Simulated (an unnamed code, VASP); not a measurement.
# Cross-check of ZrB between VASP and the unnamed code

One calculation is typed for both programs; each brings its own data sets. How far apart do they land? The cell is taken from a series of runs on this material, whose earlier steps may have relaxed, scaled, displaced or heated it; both programs get it as it stands.

Method: plane waves, with VASP 6.6.1 beside it; PBEsol, in the unnamed code.

## 1. Starting point

The structure is cubic, space group Fm-3m (No. 225). Conventional cell: a = 4.813 Å, b = 4.813 Å, c = 4.813 Å, α = 90.00°, β = 90.00°, γ = 90.00°. Nearest to Zr lie 6 B at 2.41 Å. B has 6 Zr at 2.41 Å nearest. Farther neighbours are not listed.

## 2. The unnamed code: zone-centre phonons, PBEsol

The unnamed code runs on its PAW soft_1 files.

Second derivatives magnify differences that forces hide, and they need a tight electronic threshold.

input.yaml reads:

```yaml
crystal:
  lattice:
    - [0.0, 2.4067447013, 2.4067447013]
    - [2.4067447013, 0.0, 2.4067447013]
    - [2.4067447013, 2.4067447013, 0.0]
  atoms:
    - { symbol: Zr, position: [0.0, 0.0, 0.0] }
    - { symbol: B, position: [0.5, 0.5, 0.5] }
kpoints:
  mp_grid: { grid: [16, 16, 16] }
hamiltonian:
  xc: pbesol
  pseudopotentials: { kind: paw, paw: { folder: soft_1 }, xc_functional: pbe }
scf:
  occupations: { method: methfessel_paxton, width: 0.2 }
output:
  eigenvalues: true
phonons:
  method: dfpt
  qmesh: [4, 4, 4]
  temperatures: { t_max: 1000, t_step: 50 }
  qpath:
    path:
      - [[0.0, 0.0, 0.0], [0.5, 0.0, 0.5], [0.625, 0.25, 0.625]]
      - [[0.375, 0.375, 0.75], [0.0, 0.0, 0.0], [0.5, 0.5, 0.5], [0.5, 0.25, 0.75], [0.5, 0.0, 0.5]]
    npoints: 10
```

Launch:

```
$ dft run input.yaml --threads 4 --pin off --max-ram 10240MiB --backend cpu --events-out ev --progress --plain --runs-dir out
```

Numbers of over 12 decimals in the logs are rounded to 6 here.

The log of the run:

```text
Engine: dft, aarch64-unknown-linux-gnu
Pseudopotentials: kind: paw
Pseudopotential: Zr, paw, valence charge 12, recommended cutoff 420 eV (normal), soft_1/Zr.paw
Pseudopotential: B, paw, valence charge 3, recommended cutoff 420 eV (normal), soft_1/B.paw
Functional definition: PBEsol
  exchange = pbesol_x
  correlation = pbesol_c
Crystal: 2 atoms, lattice volume = 27.882 Å³
Basis set: ecut = 420 eV, 537 PW (Γ), exchange–correlation on 48×48×48 points (8 copies of the dense FFT grid, shifted against one another)
Bands: 12, of which v1, the nominal top of the filled ones, is band 8 counted from 1 (7 counted from 0)
Symmetry: 48 space group operations
k-points: 145 of 4096
Non-local potential: Zr, projectors of the file, l = 0: 3, l = 1: 2, l = 2: 2, l = 3: 1
Non-local potential: B, projectors of the file, l = 0: 2, l = 1: 2, l = 2: 1
PAW form: soft (Blöchl's): semilocal exchange-correlation on the pseudo side does not see the compensation charge
PAW frozen core: Zr, regenerated for the run's functional, and the local potential with it (the file was generated under x = pbe(κ = 0.804, μ = 0.219515), c = pbe(β = 0.066725))
PAW frozen core: B, regenerated for the run's functional, and the local potential with it (the file was generated under x = pbe(κ = 0.804, μ = 0.219515), c = pbe(β = 0.066725))
PAW one-centre angular grid: Zr, 590 points (default); XC on 64 Gauss nodes
PAW one-centre angular grid: B, 110 points (default); XC on 64 Gauss nodes
Initial density: superposition of atomic densities (chi_scale 0.1, normalization cell, long waves kept (reshape's long-wave potential 0.00 eV rms))
Initial wavefunctions: pseudopotential atomic-orbital guess
Functional: x = pbesol(κ = 0.804, μ = 0.123457), c = pbesol(β = 0.046)
SCF iter   1: F=—  HF=-4282.547079 eV  |F-HF|=—  |Δ(HF+E_count)|=         —  Δρ=5.76e-2  dr2=1.52e0  ethr=3.10e-3  ⟨swp⟩=5.0  Hψ=8679  notcnv=0
preconditioner: auto → none  [metal: Δε(μ)=0.025 eV  Ē_g=17.818 eV  σ=0.200 eV  W_gap=0.10  n_scr=8 (ndim 8)  ℏωp=25.4 eV  f_vac=0.000  D(μ)=1.12/eV (n_scr^D=14)  sad-step TF]
SCF iter   2: F=—  HF=-4282.326851 eV  |F-HF|=—  |Δ(HF+E_count)|=   2.20e-1  S|Δr|=    0.00e0  Δρ=3.96e-2  dr2=7.29e-1  ethr=3.10e-3  ⟨swp⟩=1.3  Hψ=2948  notcnv=0
SCF iter   3: F=—  HF=-4282.116098 eV  |F-HF|=—  |Δ(HF+E_count)|=   2.11e-1  S|Δr|=    0.00e0  Δρ=3.52e-3  dr2=4.81e-3  ethr=3.10e-3  ⟨swp⟩=2.0  Hψ=2842  notcnv=0
SCF iter   4: F=—  HF=-4282.115927 eV  |F-HF|=—  |Δ(HF+E_count)|=   1.71e-4  S|Δr|=    0.00e0  Δρ=4.58e-4  dr2=5.29e-5  ethr=3.21e-5  ⟨swp⟩=1.9  Hψ=3162  notcnv=0  defer=10
SCF iter   5: F=—  HF=-4282.115920 eV  |F-HF|=—  |Δ(HF+E_count)|=   6.74e-6  S|Δr|=    0.00e0  Δρ=1.06e-4  dr2=2.99e-6  ethr=3.53e-7  ⟨swp⟩=2.0  Hψ=2783  notcnv=0  defer=10
SCF iter   6: F=—  HF=-4282.115919 eV  |F-HF|=—  |Δ(HF+E_count)|=   1.30e-6  S|Δr|=    0.00e0  Δρ=1.59e-5  dr2=4.25e-8  ethr=1.99e-8  ⟨swp⟩=2.0  Hψ=2762  notcnv=0  defer=10
SCF iter   7: F=—  HF=-4282.115919 eV  |F-HF|=—  |Δ(HF+E_count)|=   2.05e-7  S|Δr|=    0.00e0  Δρ=1.60e-6  dr2=5.84e-10  ethr=2.83e-10  ⟨swp⟩=2.0  Hψ=2801  notcnv=0  defer=27
SCF iter   8: F=-4282.115919 eV  HF=-4282.115919 eV  |F-HF|=0.00e0  |Δ(HF+E_count)|=  1.99e-10  S|Δr|=    0.00e0  Δρ=7.36e-8  dr2=8.31e-13  ethr=1.00e-12  ⟨swp⟩=4.8  Hψ=8036  notcnv=0
SCF 1 converged in 8 iterations: F = -4282.115919 eV  dr2 = 8.31e-13
  greatest PAW one-centre occupation: 0.996 electrons in one spin orbital (limit 2), on the Zr atom at site 0 (counted from 0), in its partial waves of l = 0
phonons: the bands overlap, so this run is a metal and interpolates without the dipole-dipole term. If the crystal is really an insulator or semiconductor, its LO-TO splitting is missing
NSCF: frozen V_eff on 145 k-points
NSCF: frozen V_eff on 349 k-points
DFPT response loops at q = (0, 0, 0) (fractional): preconditioner auto → Kerker (q_TF=auto, 2.460 Å⁻¹) (partly filled bands, converged f_vac=0.000); β = 1.00, the filter's whole step (`scf.mixing.beta` (0.50) is not read by the response loops under this deck's `scf.mixing.preconditioner`; to damp them name `kerker` or `kerker_dos`, under which they read `scf.mixing.beta`, and type it under 1.00, their step now; both keys bind the ground state too); Broyden in place of MSR1
NSCF: frozen V_eff on 4352 k-points
DFPT response loops at q = (0, 0, 0.25) (fractional): mixed as the last ones told, above
NSCF: frozen V_eff on 2196 k-points
DFPT response loops at q = (0, 0, -0.5) (fractional): mixed as the last ones told, above
NSCF: frozen V_eff on 2320 k-points
DFPT response loops at q = (0, 0.25, 0.25) (fractional): mixed as the last ones told, above
NSCF: frozen V_eff on 8192 k-points
DFPT response loops at q = (0, 0.25, -0.5) (fractional): mixed as the last ones told, above
NSCF: frozen V_eff on 4352 k-points
DFPT response loops at q = (0, 0.25, -0.25) (fractional): mixed as the last ones told, above
NSCF: frozen V_eff on 1242 k-points
DFPT response loops at q = (0, -0.5, -0.5) (fractional): mixed as the last ones told, above
NSCF: frozen V_eff on 2320 k-points
DFPT response loops at q = (0.25, -0.5, -0.25) (fractional): mixed as the last ones told, above
SCF converged after 8 iterations
Stability not checked: this state was not tested for a lower state beside it, because cold or Methfessel-Paxton smearing, or corrected tetrahedra, fill the levels in a way that the test cannot read (fill_not_monotonic; see scf.lower_state_search)
Free energy (F): -4282.115919 eV
Harris-Foulkes:  -4282.115919 eV  (|F-HF|=0.00e0)
Internal energy: -4282.116802 eV  (E = F + TS)
E sigma→0 (E₀):  -4282.116139 eV
Entropy (-TS):   0.000883 eV (0.442 meV/atom)
Fermi energy:    12.827379 eV
--- Per-component energies (eV) ---
  E_band       = -70.322961
  E_kinetic    = 364.395185
  E_local      = -586.984036  (includes V_loc(G=0)·N_el)
  E_nonlocal   = 85.290253
  E_hartree    = 193.266153
  E_xc         = -186.761595
  E_vxc        = -221.555254  (∫ρ·V_xc dr)
  E_paw        = -2984.893492  (= ΣΔE_a)
  E_vpaw       = -98.001376  (= ΣTr[D̂ρ^β])
  E_aug_tail   = -0.000021  (compensation charges beyond the density's cutoff)
  E_ewald      = -1166.609681
  E_core_change = 0.180432  (= ΣΔE_core)
  E_smearing   = 0.000883  (= −TS)
  E_closure    = 0.000000  (closes the sum)
  Σ components = -4282.115919   (vs F -4282.115919, Δ=0.00e0)
--- Band table (eV; the first three rows and the last of 145) ---
  k-point 0: bands = [... 4 lower, 4.6878, 14.6078, 14.6078, 14.6078, 16.1581, 16.1581, 16.4223, 16.4223]
  k-point 1: bands = [... 4 lower, 4.7823, 14.2982, 14.5651, 14.5651, 15.4167, 15.4167, 16.5701, 17.3931]
  k-point 2: bands = [... 4 lower, 5.0581, 13.6081, 14.0850, 14.0850, 15.2495, 15.2495, 16.8276, 18.5925]
  k-point 144: bands = [... 4 lower, 7.4706, 11.7755, 11.7755, 11.9142, 17.5280, 17.5280, 18.9660, 20.1467]
--- Phonons (Γ-DFPT): 2 representative perturbations + reference (Σ response iterations 6) ---
  ASR residual: 9.260e-5 → 0.000e0 eV/Å²; symmetrization residual: 3.853e-7 eV/Å²
  ASR residual per site (eV/Å²): 9.26e-5 5.24e-6
  Γ frequencies (cm⁻¹): 0.00 0.00 0.00 463.34 463.34 463.34
--- Phonons (arbitrary-q DFPT): 8 irreducible q on the 4×4×4 mesh ---
  q = [0.0000, 0.0000, 0.0000] (star 1, of the zone-centre solve; hermiticity 1.01e-7, symmetrization 3.57e-14): -0.00 0.00 0.00 463.34 463.34 463.34
  q = [0.0000, 0.0000, 0.2500] (star 8, 2 solved perturbations on 2176 of 4096 k-point pairs; hermiticity 5.81e-8, symmetrization 4.49e-14): 136.86 136.86 180.68 470.92 470.92 493.64
  q = [0.0000, 0.0000, -0.5000] (star 4, 2 solved perturbations on 1098 of 4096 k-point pairs; hermiticity 1.55e-8, symmetrization 7.75e-9): 209.69 209.69 211.39 441.64 441.64 479.56
  q = [0.0000, 0.2500, 0.2500] (star 6, 4 solved perturbations in 3616 linear systems a pass and spin channel, the states on 1160 of 4096 k-point pairs; hermiticity 8.72e-8, symmetrization 2.69e-14): 99.11 99.11 210.78 470.96 490.54 490.54
  q = [0.0000, 0.2500, -0.5000] (star 24, 4 solved perturbations in 12544 linear systems a pass and spin channel, the states on 4096 of 4096 k-point pairs; hermiticity 5.77e-8, symmetrization 2.69e-8): 175.69 188.78 217.77 464.04 474.08 525.16
  q = [0.0000, 0.2500, -0.2500] (star 12, 4 solved perturbations in 6672 linear systems a pass and spin channel, the states on 2176 of 4096 k-point pairs; hermiticity 7.71e-8, symmetrization 2.36e-14): 150.85 207.47 207.73 427.15 471.60 503.42
  q = [0.0000, -0.5000, -0.5000] (star 3, 4 solved perturbations in 1940 linear systems a pass and spin channel, the states on 621 of 4096 k-point pairs; hermiticity 1.24e-7, symmetrization 3.41e-10): 156.62 156.62 223.73 462.96 462.96 559.05
  q = [0.2500, -0.5000, -0.2500] (star 6, 4 solved perturbations in 3498 linear systems a pass and spin channel, the states on 1160 of 4096 k-point pairs; hermiticity 7.72e-8, symmetrization 4.82e-9): 191.43 191.43 206.79 428.30 509.21 509.21
  sum rule: each row above includes the acoustic sum rule's correction from the zone centre's row sums; it moved no ω² by more than (0.53 cm⁻¹)²
  mesh force constants: q→R imaginary residual 3.38e-18; ASR residual 9.260e-5 → 0.000e0 eV/Å²; symmetrization residual 5.329e-15 eV/Å²
  interpolated dispersion: 62 rows × 6 modes
  density of states and harmonic sums: on the 24×24×24 q-mesh, interpolated from the force constants of a 4×4×4 supercell (no non-analytic term)
  largest difference from the sums on the solved wave vectors: F 1.11e-2 eV, S 1.51e-5 and C_V 4.02e-6 eV/K
  zero-point energy: 0.122791 eV/cell   skipped modes (ω ≤ 0): 3   left out of the sums: 3.62e-5 of the cell's modes: C_V's classical limit lies that fraction below 3 k_B per atom; for a crystal, a wire or a layer, F and S can be off by more, and a phonons.interpolated_qmesh denser along its periods is the remedy for the sampling
```

Elapsed: 3 min, on 4 threads of Arm Neoverse V2, shared host; peak memory 3.1 GiB.

Reading the cycles: dr2 is the Hartree energy of the density residual (eV), the measure of convergence; HF is the Harris–Foulkes estimate of the energy, which meets the free energy F at convergence.

[end of part 1 of 2]

[Lines on the potential files, build, host, timing and source positions are cut from VASP's logs without a mark.]

[Logs are printed without paths, hosts, clocks, repeated set-up lines and the standing remarks that a program may print on its own settings, such as how far it seeks lower states.]

[Hosts, paths, dates, database ids (printed as entryN), source tags and the programs' standing remarks are cut or masked in the printed files.]

[VASP runs that did not converge can be left out without a line of their own.]
